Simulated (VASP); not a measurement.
# Rb2BrCl with rev-vdW-DF2: from relaxation to properties

Wanted: the relaxed cell of Rb2BrCl and its properties. The steps: rough relaxation of the start cell, relaxing cell and atoms (rev-vdW-DF2), density, ELF and potential (rev-vdW-DF2), bands along the symmetry lines (rev-vdW-DF2), total and projected DOS (rev-vdW-DF2), bands along the symmetry lines (rev-vdW-DF2 + SOC), optical spectrum (rev-vdW-DF2), band structure (TB-mBJ) and band structure (rev-vdW-DF2), changed input. The cell is invented: it takes the structure of a Materials Project entry for K2BrCl (space group 166 there), with some of its atoms replaced by other elements, volume scaled by an estimate. It may not be a known or stable phase.

Method: rev-vdW-DF2; plane waves and PAW (Rb_sv, Br, Cl), in the first sound run; inputs show where later runs differ, in VASP 6.6.1.

This is a report of a sequence of runs, with most program output left out.

## 1. The structure

Before any relaxation, the start is as follows. Symmetry: R-3m, No. 166, trigonal system. Conventional cell: a = 4.681 Å, b = 4.681 Å, c = 22.985 Å, α = 90.00°, β = 90.00°, γ = 120.00°. Rb has 3 Cl at 3.26 Å and 3 Br at 3.36 Å nearest. Nearest to Br lie 6 Rb at 3.36 Å. Nearest to Cl lie 6 Rb at 3.26 Å. It derives from K2BrCl. it takes the structure of a Materials Project entry for K2BrCl (space group 166 there), with some of its atoms replaced by other elements, volume scaled by an estimate. Farther neighbours and most contacts between anions are not listed.

Structure file:

```
Rb Br Cl
1.0
     2.34026    1.35115    7.66165
    -2.34026    1.35115    7.66165
     0.00000   -2.70230    7.66165
Rb Br Cl
2 1 1
Cartesian
  0.0000 0.0000 17.1511
  0.0000 0.0000 5.8338
  0.0000 0.0000 11.4925
  0.0000 0.0000 0.0000
```

## 2. Rough relaxation of the start cell

The start is only an estimate, so a cheap relaxation brings it near a minimum before any careful run. rev-vdW-DF2 revises the exchange of vdW-DF2 for solids. LUSE_VDW switches on a nonlocal correlation term for dispersion.

The input, INCAR:

```
SYSTEM = Rb2BrCl
PREC = Normal
ENCUT = 400
EDIFF = 1E-05
NELM = 60
ISMEAR = -1
SIGMA = 0.05
LREAL = .FALSE.
ALGO = Fast
GGA = MK
AGGAC = 0
LUSE_VDW = .TRUE.
PARAM1 = 0.1234
PARAM2 = 0.711357
ZAB_VDW = -1.8867
LASPH = .TRUE.
NBANDS = 22
LORBIT = 11
LWAVE = .FALSE.
LCHARG = .FALSE.
KPAR = 2
IBRION = 2
NSW = 40
ISIF = 3
EDIFFG = -0.04
```

The input, POSCAR:

```
Rb2BrCl
1.0
    2.3402610000      1.3511500000      7.6616460000
   -2.3402610000      1.3511500000      7.6616460000
    0.0000000000     -2.7023010000      7.6616460000
Rb Br Cl
2 1 1
Direct
    0.7461906900      0.7461906900      0.7461906900
    0.2538093100      0.2538093100      0.2538093100
    0.5000000000      0.5000000000      0.5000000000
    0.0000000000      0.0000000000      0.0000000000
```

The input, KPOINTS:

```
Automatic mesh
0
Gamma
4 4 4
0 0 0
```

PAW data sets: Rb_sv, Br and Cl (PBE family, release 64).

Command:

```sh
mpirun -np 2 vasp_std
```

Elapsed: 5.2 min, on 2 MPI ranks of Intel Xeon 6975P-C (Granite Rapids), shared host; peak memory 1.1 GiB.

The gap is read on the k-mesh alone, so it is an upper bound where the band edges lie off the mesh. This relaxation is a rough one on cheap settings, only to bring the start near its minimum. The PAW data sets were made with PBE, which is usual practice but a small mismatch for other functionals. The run keeps the 12 symmetry operations of its start, so it cannot find a distortion of lower symmetry.

Relaxation path:

```
step  energy less that of the first step (eV)  largest force (eV/Å)  pressure (GPa)  volume (Å³)
   1                                   0.0000                0.0271            0.72       145.36
   2                                  -0.0109                0.0169            0.30       148.84
   3                                  -0.0121                0.0053           -0.17       153.29
   4                                  -0.0131                0.0090           -0.01       151.61
```

```
conventional cell, symmetrised  before   after  change
                         a (Å)   4.681   4.747  +1.4 %
                         b (Å)   4.681   4.747  +1.4 %
                         c (Å)  22.985  23.310  +1.4 %
              volume (Å³/atom)   36.34   37.90  +4.3 %
```

The relaxed structure:

```cif
data_structure
_symmetry_space_group_name_H-M 'P 1'
_symmetry_Int_Tables_number 1
_cell_length_a 8.2393
_cell_length_b 8.2393
_cell_length_c 8.2393
_cell_angle_alpha 33.482
_cell_angle_beta 33.482
_cell_angle_gamma 33.482
_cell_volume 151.61
loop_
_atom_site_label
_atom_site_type_symbol
_atom_site_fract_x
_atom_site_fract_y
_atom_site_fract_z
_atom_site_occupancy
Rb1 Rb 0.74609 0.74609 0.74609 1
Rb2 Rb 0.25391 0.25391 0.25391 1
Br3 Br 0.50000 0.50000 0.50000 1
Cl4 Cl 0.00000 0.00000 0.00000 1
```

Numbers from this step:

```
electrons                       : 32
bands                           : 22
irreducible k-points            : 13
symmetry operations             : 12
free energy (TOTEN)             : -6.151 eV
Fermi energy                    : -0.5509 eV
pressure                        : -0.008865 GPa
metallic                        : no
valence top at k                : 0, 0, 0
conduction bottom at k          : 0, 0, 0
least direct gap at k           : 0, 0, 0
SCF cycles over all ionic steps : 38
gap on the k-mesh               : 4.283 eV
least direct gap on the k-mesh  : 4.283 eV
```

It ends with a largest force of 0.009 eV/Å and a pressure of -0.01 GPa.

## 3. Relaxing cell and atoms (rev-vdW-DF2)

Properties are meant for the cell that this level of theory prefers, so cell and atoms are relaxed first (ISIF = 3) until forces and stress are small; EDIFFG sets the threshold.

The input, INCAR:

```
SYSTEM = Rb2BrCl
PREC = Accurate
ENCUT = 400
EDIFF = 1E-06
NELM = 100
ISMEAR = -1
SIGMA = 0.05
LREAL = .FALSE.
ALGO = Normal
GGA = MK
AGGAC = 0
LUSE_VDW = .TRUE.
PARAM1 = 0.1234
PARAM2 = 0.711357
ZAB_VDW = -1.8867
LASPH = .TRUE.
NBANDS = 22
LORBIT = 11
LWAVE = .FALSE.
LCHARG = .FALSE.
KPAR = 2
IBRION = 2
NSW = 60
ISIF = 3
EDIFFG = -0.01
```

The input, POSCAR:

```
Rb2BrCl
1.0
    2.3733033822      1.3702270195      7.7701607124
   -2.3733033822      1.3702270195      7.7701607124
    0.0000000000     -2.7404550672      7.7701607149
Rb Br Cl
2 1 1
Direct
    0.7460893409      0.7460893409      0.7460893409
    0.2539106591      0.2539106591      0.2539106591
    0.5000000000      0.5000000000      0.5000000000
    0.0000000000      0.0000000000      0.0000000000
```

The input, KPOINTS:

```
Automatic mesh
0
Gamma
5 5 5
0 0 0
```

Command:

```sh
mpirun -np 2 vasp_std
```

Wall time 3.3 min (2 MPI ranks); peak memory 2.2 GiB; 6.6 min of CPU time.

Little changed from the start: no atom moved by 0.005 Å and no cell edge by 0.1 %.

This step gave:

| Item | Value |
| --- | --- |
| irreducible k-points | 19 |
| free energy (TOTEN) | -6.153 eV |
| Fermi energy | -0.5794 eV |
| pressure | -0.02310 GPa |
| SCF cycles over all ionic steps | 13 |
| gap on the k-mesh | 4.282 eV |
| least direct gap on the k-mesh | 4.282 eV |

It ends with a largest force of 0.009 eV/Å and a pressure of -0.02 GPa.

## 4. Density, ELF and potential (rev-vdW-DF2)

A single point on the relaxed cell gives a clean self-consistent state, with density, ELF and potential written out.

Changes to INCAR since step 3:

```diff
@@ -19,7 +19,5 @@
 LWAVE = .FALSE.
-LCHARG = .FALSE.
-KPAR = 2
-IBRION = 2
-NSW = 60
-ISIF = 3
-EDIFFG = -0.01
+LCHARG = .TRUE.
+ISIF = 2
+LELF = .TRUE.
+LVHAR = .TRUE.
```

POSCAR is that of step 3.

KPOINTS is that of step 3.

Command:

```sh
mpirun -np 2 vasp_std
```

It took 1.9 min on 2 MPI ranks; peak memory 1.3 GiB; 3.8 min of CPU time.

This step gave:

* SCF cycles: 13

Valence electrons inside each PAW sphere by angular momentum. Sphere charges, by row:

```
atom  s (e)  p (e)  d (e)  tot (e)
 Rb1  1.939  5.364  0.023    7.326
 Rb2  1.939  5.364  0.023    7.326
 Br3  1.615  3.289  0.001    4.905
 Cl4  1.596  3.541      0    5.138
```

Electrostatic potential energy in the ac plane of the conventional cell at fractional y = 0.000, with atoms of Rb and Br and Cl within 0.2 Å of it. With pseudopotentials it is smooth inside the atoms' cores, unlike the true potential.

Ten even steps from '_' (-32 eV) to '@' (5 eV), each cell a mean:
```
..--##@@@@@@@@@@@@@@@@%%==::
@@@@@@@@@@@@@@%%@@@@@@@@@@@@
@@@@@@@@@@@@@@@@@@@@@@@@@@@@
@@@@@@@@@@@@@@@@@@@@@@@@@@@@
%%%%@@@@@@@@@@@@@@@@@@@@@@%%
--==**%%@@@@@@@@@@@@%%##++==
--==**%%@@@@@@@@@@@@%%##++==
%%%%@@@@@@@@@@@@@@@@@@@@@@%%
@@@@@@@@@@@@@@@@@@@@@@@@@@@@
@@@@@@@@@@@@@@@@@@@@@@@@@@@@
@@@@@@@@@@@@@@@@@@@@@@@@@@@@
____==%%@@@@@@@@@@@@@@##..__
..::++@@@@@@@@@@@@@@@@%%--..
@@@@@@@@@@@@@@@@@@@@@@@@@@@@
@@@@@@@@@@@@@@@@@@@@@@@@@@@@
@@@@@@@@@@@@@@@@@@@@@@@@@@@@
%%%%%%@@@@@@@@@@@@@@@@@@%%%%
--==**##@@@@@@@@@@@@%%**++--
==++##%%@@@@@@@@@@@@@@##**++
@@@@@@@@@@@@@@@@@@@@@@@@@@@@
@@@@@@@@@@@@@@@@@@@@@@@@@@@@
@@@@@@@@@@@@@@@@@@@@@@@@@@@@
@@@@@@@@@@@@@@@@@@@@@@@@@@@@
__..++@@@@@@@@@@@@@@@@%%::__
```
Columns run along a (4.7 Å; values clipped at the 3rd and 97th percentile), rows up along c (23.3 Å), edges of the conventional cell, whose origin can differ from the input's. Atoms in or near the plane, at fractional coordinates: Rb at (0.00, 0.75), Rb at (0.00, 0.25), Br at (0.00, 0.50), Cl at (0.00, 0.00).

Valence density in the ac plane of the conventional cell at fractional y = 0.000, with atoms of Rb and Br and Cl within 0.2 Å of it. It is the smooth field of the valence electrons, not physical close to the nuclei.

Values in e/Å³, 24 rows by 14 columns, each cell a mean:
```
1.1 1.2 0.7 0.2 0.1 0.0 0.0 0.0 0.0 0.1 0.1 0.4 1.0 1.2
0.1 0.1 0.1 0.0 0.0 0.1 0.1 0.1 0.1 0.0 0.0 0.0 0.1 0.1
0.0 0.0 0.0 0.0 0.0 0.1 0.1 0.1 0.1 0.0 0.0 0.0 0.0 0.0
0.0 0.0 0.0 0.0 0.1 0.1 0.1 0.1 0.1 0.1 0.0 0.0 0.0 0.0
0.1 0.1 0.1 0.0 0.1 0.1 0.1 0.1 0.1 0.1 0.0 0.1 0.1 0.1
1.8 1.6 0.8 0.3 0.1 0.0 0.0 0.0 0.0 0.0 0.1 0.5 1.2 1.7
1.8 1.6 0.9 0.3 0.1 0.0 0.0 0.0 0.0 0.0 0.1 0.5 1.3 1.7
0.2 0.1 0.1 0.0 0.0 0.1 0.1 0.1 0.1 0.1 0.0 0.0 0.1 0.1
0.0 0.0 0.0 0.0 0.0 0.1 0.1 0.1 0.1 0.1 0.0 0.0 0.0 0.0
0.0 0.0 0.0 0.0 0.0 0.1 0.1 0.1 0.1 0.0 0.0 0.0 0.0 0.0
0.3 0.2 0.1 0.1 0.0 0.0 0.1 0.1 0.0 0.0 0.1 0.1 0.2 0.2
0.5 1.0 0.8 0.3 0.1 0.0 0.0 0.0 0.0 0.1 0.2 0.6 1.0 0.7
0.7 0.9 0.7 0.3 0.1 0.0 0.0 0.0 0.0 0.1 0.2 0.5 0.9 0.8
0.2 0.1 0.1 0.0 0.0 0.0 0.1 0.1 0.1 0.0 0.0 0.1 0.1 0.1
0.0 0.0 0.0 0.0 0.0 0.1 0.1 0.1 0.1 0.0 0.0 0.0 0.0 0.0
0.0 0.0 0.0 0.0 0.0 0.1 0.1 0.1 0.1 0.1 0.0 0.0 0.0 0.0
0.3 0.2 0.1 0.1 0.0 0.1 0.1 0.1 0.1 0.1 0.0 0.1 0.2 0.3
2.0 1.8 1.0 0.3 0.1 0.0 0.0 0.0 0.0 0.0 0.1 0.6 1.5 2.0
1.5 1.2 0.6 0.2 0.1 0.0 0.0 0.0 0.0 0.0 0.1 0.4 1.0 1.4
0.1 0.1 0.0 0.0 0.1 0.1 0.1 0.1 0.1 0.1 0.0 0.0 0.0 0.1
0.0 0.0 0.0 0.0 0.1 0.1 0.1 0.1 0.1 0.1 0.0 0.0 0.0 0.0
0.0 0.0 0.0 0.0 0.0 0.1 0.1 0.1 0.1 0.0 0.0 0.0 0.0 0.0
0.2 0.2 0.1 0.1 0.0 0.0 0.1 0.1 0.1 0.0 0.0 0.1 0.1 0.2
1.1 1.4 0.8 0.3 0.1 0.0 0.0 0.0 0.0 0.1 0.2 0.5 1.2 1.3
```
Columns run along a (4.7 Å), rows up along c (23.3 Å), edges of the conventional cell, whose origin can differ from the input's. Atoms in or near the plane, at fractional coordinates: Rb at (0.00, 0.75), Rb at (0.00, 0.25), Br at (0.00, 0.50), Cl at (0.00, 0.00).

ELF in the ac plane of the conventional cell at fractional y = 0.000, with atoms of Rb and Br and Cl within 0.2 Å of it. It is the smooth field of the valence electrons, not physical close to the nuclei.

Ten even steps from '0' (0.00) to '9' (0.86), each cell a mean:
```
89973000025899
54310123100145
00000011000000
00024566543100
32102577641023
89951011003798
89961011003898
43101466531023
00001233321000
10000112100000
87520011101467
79996200048998
89985100037999
66410022100256
00000011100000
00002344431000
54201356520145
79971000004898
89841022102688
21013678752012
00013445432000
00000011100000
76410022100356
79984100026998
```
Columns run along a (4.7 Å), rows up along c (23.3 Å), edges of the conventional cell, whose origin can differ from the input's. Atoms in or near the plane, at fractional coordinates: Rb at (0.00, 0.75), Rb at (0.00, 0.25), Br at (0.00, 0.50), Cl at (0.00, 0.00).

In this run the pressure is -0.02 GPa, small enough to go on.

## 5. Bands along the symmetry lines (rev-vdW-DF2)

Levels along the symmetry lines show where the bands peak and cross; KPOINTS_OPT computes them in the converged potential.

Changes to INCAR since step 4:

```diff
@@ -16,8 +16,6 @@
 LASPH = .TRUE.
-NBANDS = 22
+NBANDS = 30
 LORBIT = 11
 LWAVE = .FALSE.
-LCHARG = .TRUE.
-ISIF = 2
-LELF = .TRUE.
-LVHAR = .TRUE.
+LCHARG = .FALSE.
+KPAR = 2
```

POSCAR is that of step 4.

KPOINTS is that of step 4.

The input, KPOINTS_OPT:

```
Line mode
16
Line-mode
Reciprocal
  0.00000000   0.00000000   0.00000000 GAMMA
  0.50000000   0.00000000   0.00000000 L

  0.50000000   0.00000000   0.00000000 L
  0.50000000   0.18739832  -0.18739832 B1

  0.81260168   0.50000000   0.18739832 B
  0.50000000   0.50000000   0.50000000 Z

  0.50000000   0.50000000   0.50000000 Z
  0.00000000   0.00000000   0.00000000 GAMMA

  0.00000000   0.00000000   0.00000000 GAMMA
  0.34369916   0.00000000  -0.34369916 X

  0.65630084   0.34369916   0.00000000 Q
  0.50000000   0.50000000   0.00000000 F

  0.50000000   0.50000000   0.00000000 F
  0.65630084   0.65630084   0.18739832 P1

  0.65630084   0.65630084   0.18739832 P1
  0.50000000   0.50000000   0.50000000 Z

  0.50000000   0.00000000   0.00000000 L
  0.81260168   0.34369916   0.34369916 P
```

Command:

```sh
mpirun -np 2 vasp_std
```

Elapsed: 6.1 min, on 2 MPI ranks; peak memory 2.3 GiB; 12 min of CPU time.

Spin-orbit coupling is off here; it would split degenerate levels, and it lifts a valence top of Br p states by about 0.1 eV.

This step gave:

| Item | Value |
| --- | --- |
| bands | 30 |
| Fermi energy | -0.5733 eV |
| pressure | -0.02292 GPa |
| least gap on mesh and path | 4.282 eV |
| least direct gap on mesh and path | 4.282 eV |

Electronic bands along the path, in eV, zero at the valence-band top; v1 is the highest filled band, c1 the lowest empty one:

```
          point     v4     v3     v2     v1    c1    c2    c3    c4
              Γ  -0.67  -0.14   0.00   0.00  4.28  6.84  7.33  7.33
0.53 of the way  -0.66  -0.37  -0.26  -0.09  5.52  6.64  6.86  7.52
              L  -0.65  -0.63  -0.31  -0.15  6.39  6.43  7.03  7.51
0.53 of the way  -0.67  -0.49  -0.29  -0.26  6.84  6.86  7.00  7.34
             B1  -0.67  -0.42  -0.36  -0.29  6.60  6.77  7.43  7.67
      jump to B  -0.67  -0.42  -0.36  -0.29  6.60  6.77  7.43  7.67
0.47 of the way  -0.66  -0.28  -0.27  -0.15  6.29  6.34  6.48  6.54
              Z  -0.62  -0.54  -0.06  -0.06  5.54  5.60  6.87  7.36
0.47 of the way  -0.64  -0.33  -0.03  -0.03  4.71  6.45  7.04  7.43
              Γ  -0.67  -0.14   0.00   0.00  4.28  6.84  7.33  7.33
0.47 of the way  -0.66  -0.37  -0.28  -0.12  5.61  6.94  7.02  7.17
              X  -0.66  -0.40  -0.38  -0.29  6.59  7.02  7.17  7.76
      jump to Q  -0.66  -0.40  -0.38  -0.29  6.59  7.02  7.17  7.76
0.47 of the way  -0.69  -0.43  -0.26  -0.26  5.91  6.93  7.37  7.74
              F  -0.67  -0.44  -0.23  -0.13  5.55  6.88  7.27  7.46
0.53 of the way  -0.67  -0.45  -0.23  -0.13  5.58  6.89  7.21  7.48
             P1  -0.67  -0.46  -0.24  -0.13  5.65  6.90  7.10  7.49
0.47 of the way  -0.65  -0.28  -0.24  -0.09  6.07  6.11  6.27  7.03
              Z  -0.62  -0.54  -0.06  -0.06  5.54  5.60  6.87  7.36
      jump to L  -0.65  -0.63  -0.31  -0.15  6.39  6.43  7.03  7.51
0.47 of the way  -0.66  -0.55  -0.29  -0.15  5.98  6.80  7.04  7.48
              P  -0.67  -0.46  -0.24  -0.13  5.65  6.90  7.10  7.49
```

Of the projections kept (Rb, Br, Cl), the largest for each band there; the rest of the weight can lie on other orbitals:

```
point       v4       v3       v2       v1       c1       c2       c3       c4
    Γ  Cl 0.92  Br 0.62  Br 0.90  Br 0.90  Rb 0.49  Rb 0.61  Rb 0.91  Rb 0.91
    L  Cl 0.97  Br 0.94  Br 0.95  Br 0.97  Rb 0.65  Rb 0.85  Rb 0.44  Rb 0.47
   B1  Cl 0.94  Br 0.79  Br 0.87  Br 0.95  Rb 0.69  Rb 0.64  Rb 0.55  Rb 0.49
    B  Cl 0.94  Br 0.79  Br 0.87  Br 0.95  Rb 0.69  Rb 0.64  Rb 0.55  Rb 0.49
    Z  Cl 0.98  Br 0.96  Br 0.98  Br 0.98  Rb 0.38  Rb 0.40  Rb 0.67  Rb 0.78
    Γ  Cl 0.92  Br 0.62  Br 0.90  Br 0.90  Rb 0.49  Rb 0.61  Rb 0.91  Rb 0.91
```

The path finds the gap of the mesh within 0.02 eV, so the mesh comes close to both band edges.

## 6. Total and projected DOS (rev-vdW-DF2)

Here the states are counted by energy and projected on the atoms. The mesh is finer than in the run before.

Changes to INCAR since step 5:

```diff
@@ -5,3 +5,3 @@
 NELM = 100
-ISMEAR = -1
+ISMEAR = -5
 SIGMA = 0.05
@@ -21 +21,2 @@
 KPAR = 2
+NEDOS = 2001
```

POSCAR is that of step 5.

The input, KPOINTS:

```
Automatic mesh
0
Gamma
7 7 7
0 0 0
```

Command:

```sh
mpirun -np 2 vasp_std
```

The job ended after 4.1 min (2 MPI ranks; peak memory 2.4 GiB; 8.2 min of CPU time).

Numbers from this step:

```yaml
irreducible_k_points: 44
fermi_energy: -1.759 eV
pressure: -0.02293 GPa
```

The density of states has structure finer than the step of the table below, so its rows give means over 0.5 eV, whole bins alone (the curve runs from -12.0 to 8.26 eV). Peaks (eV: height): total -8.38: 86.8, -0.96: 16.6, -0.64: 19.4, -0.31: 20.2; Cl p -0.96: 7.72, -0.64: 11.5; Br p -0.31: 10.1; Rb p -8.38: 76.2.

States under -12.0 eV and over 8.3 eV are left out. Table of density of states by energy, zero at the valence-band top; means over each step; values in states/eV/cell:

```
energy (eV)   total     Cl p     Br p     Rb p
       -9.0       0        0        0        0
       -8.5    23.9   0.0276   0.0232     20.9
       -8.0  0.0305   2.0e-5        0   0.0267
       -7.5       0        0        0        0
       -7.0       0        0        0        0
       -6.5       0        0        0        0
       -6.0       0        0        0        0
       -5.5       0        0        0        0
       -5.0       0        0        0        0
       -4.5       0        0        0        0
       -4.0       0        0        0        0
       -3.5       0        0        0        0
       -3.0       0        0        0        0
       -2.5       0        0        0        0
       -2.0       0        0        0        0
       -1.5       0        0        0        0
       -1.0    6.76     3.27    0.477   0.0830
       -0.5    11.9     3.61     3.24    0.213
        0.0    5.30    0.212     2.84   0.0767
        0.5       0        0        0        0
        1.0       0        0        0        0
        1.5       0        0        0        0
        2.0       0        0        0        0
        2.5       0        0        0        0
        3.0       0        0        0        0
        3.5       0        0        0        0
        4.0       0        0        0        0
        4.5  0.0861  0.00116  0.00128   6.0e-4
        5.0   0.302  0.00732  0.00746  0.00412
        5.5   0.684   0.0183   0.0163   0.0107
        6.0    2.23   0.0481   0.0347   0.0289
        6.5    4.08   0.0934   0.0785   0.0884
        7.0    5.57    0.190    0.175    0.108
        7.5    3.32    0.113    0.172   0.0483
        8.0    1.15  0.00875  0.00972  0.00513
```

The gap on this mesh is 4.28 eV. In the top eV of the valence band the largest shares in the PAW spheres are Cl p 29 % and Br p 28 %. The rest lies in smaller channels or between the spheres.

(Part 1 of 2 ends here.)

[Lines on the potential files, build, host, timing and source positions are cut from VASP's logs without a mark.]

[Logs are printed without paths, hosts, clocks, repeated set-up lines and the standing remarks that a program may print on its own settings, such as how far it seeks lower states.]

[Hosts, paths, dates, database ids (printed as entryN), source tags and the programs' standing remarks are cut or masked in the printed files.]

[A measured line is paired with the nearest computed mode of its activity, which favours agreement.]

[In band tables of VASP the shares of atoms and orbitals are scaled to a sum of 1 inside the atoms' spheres.]
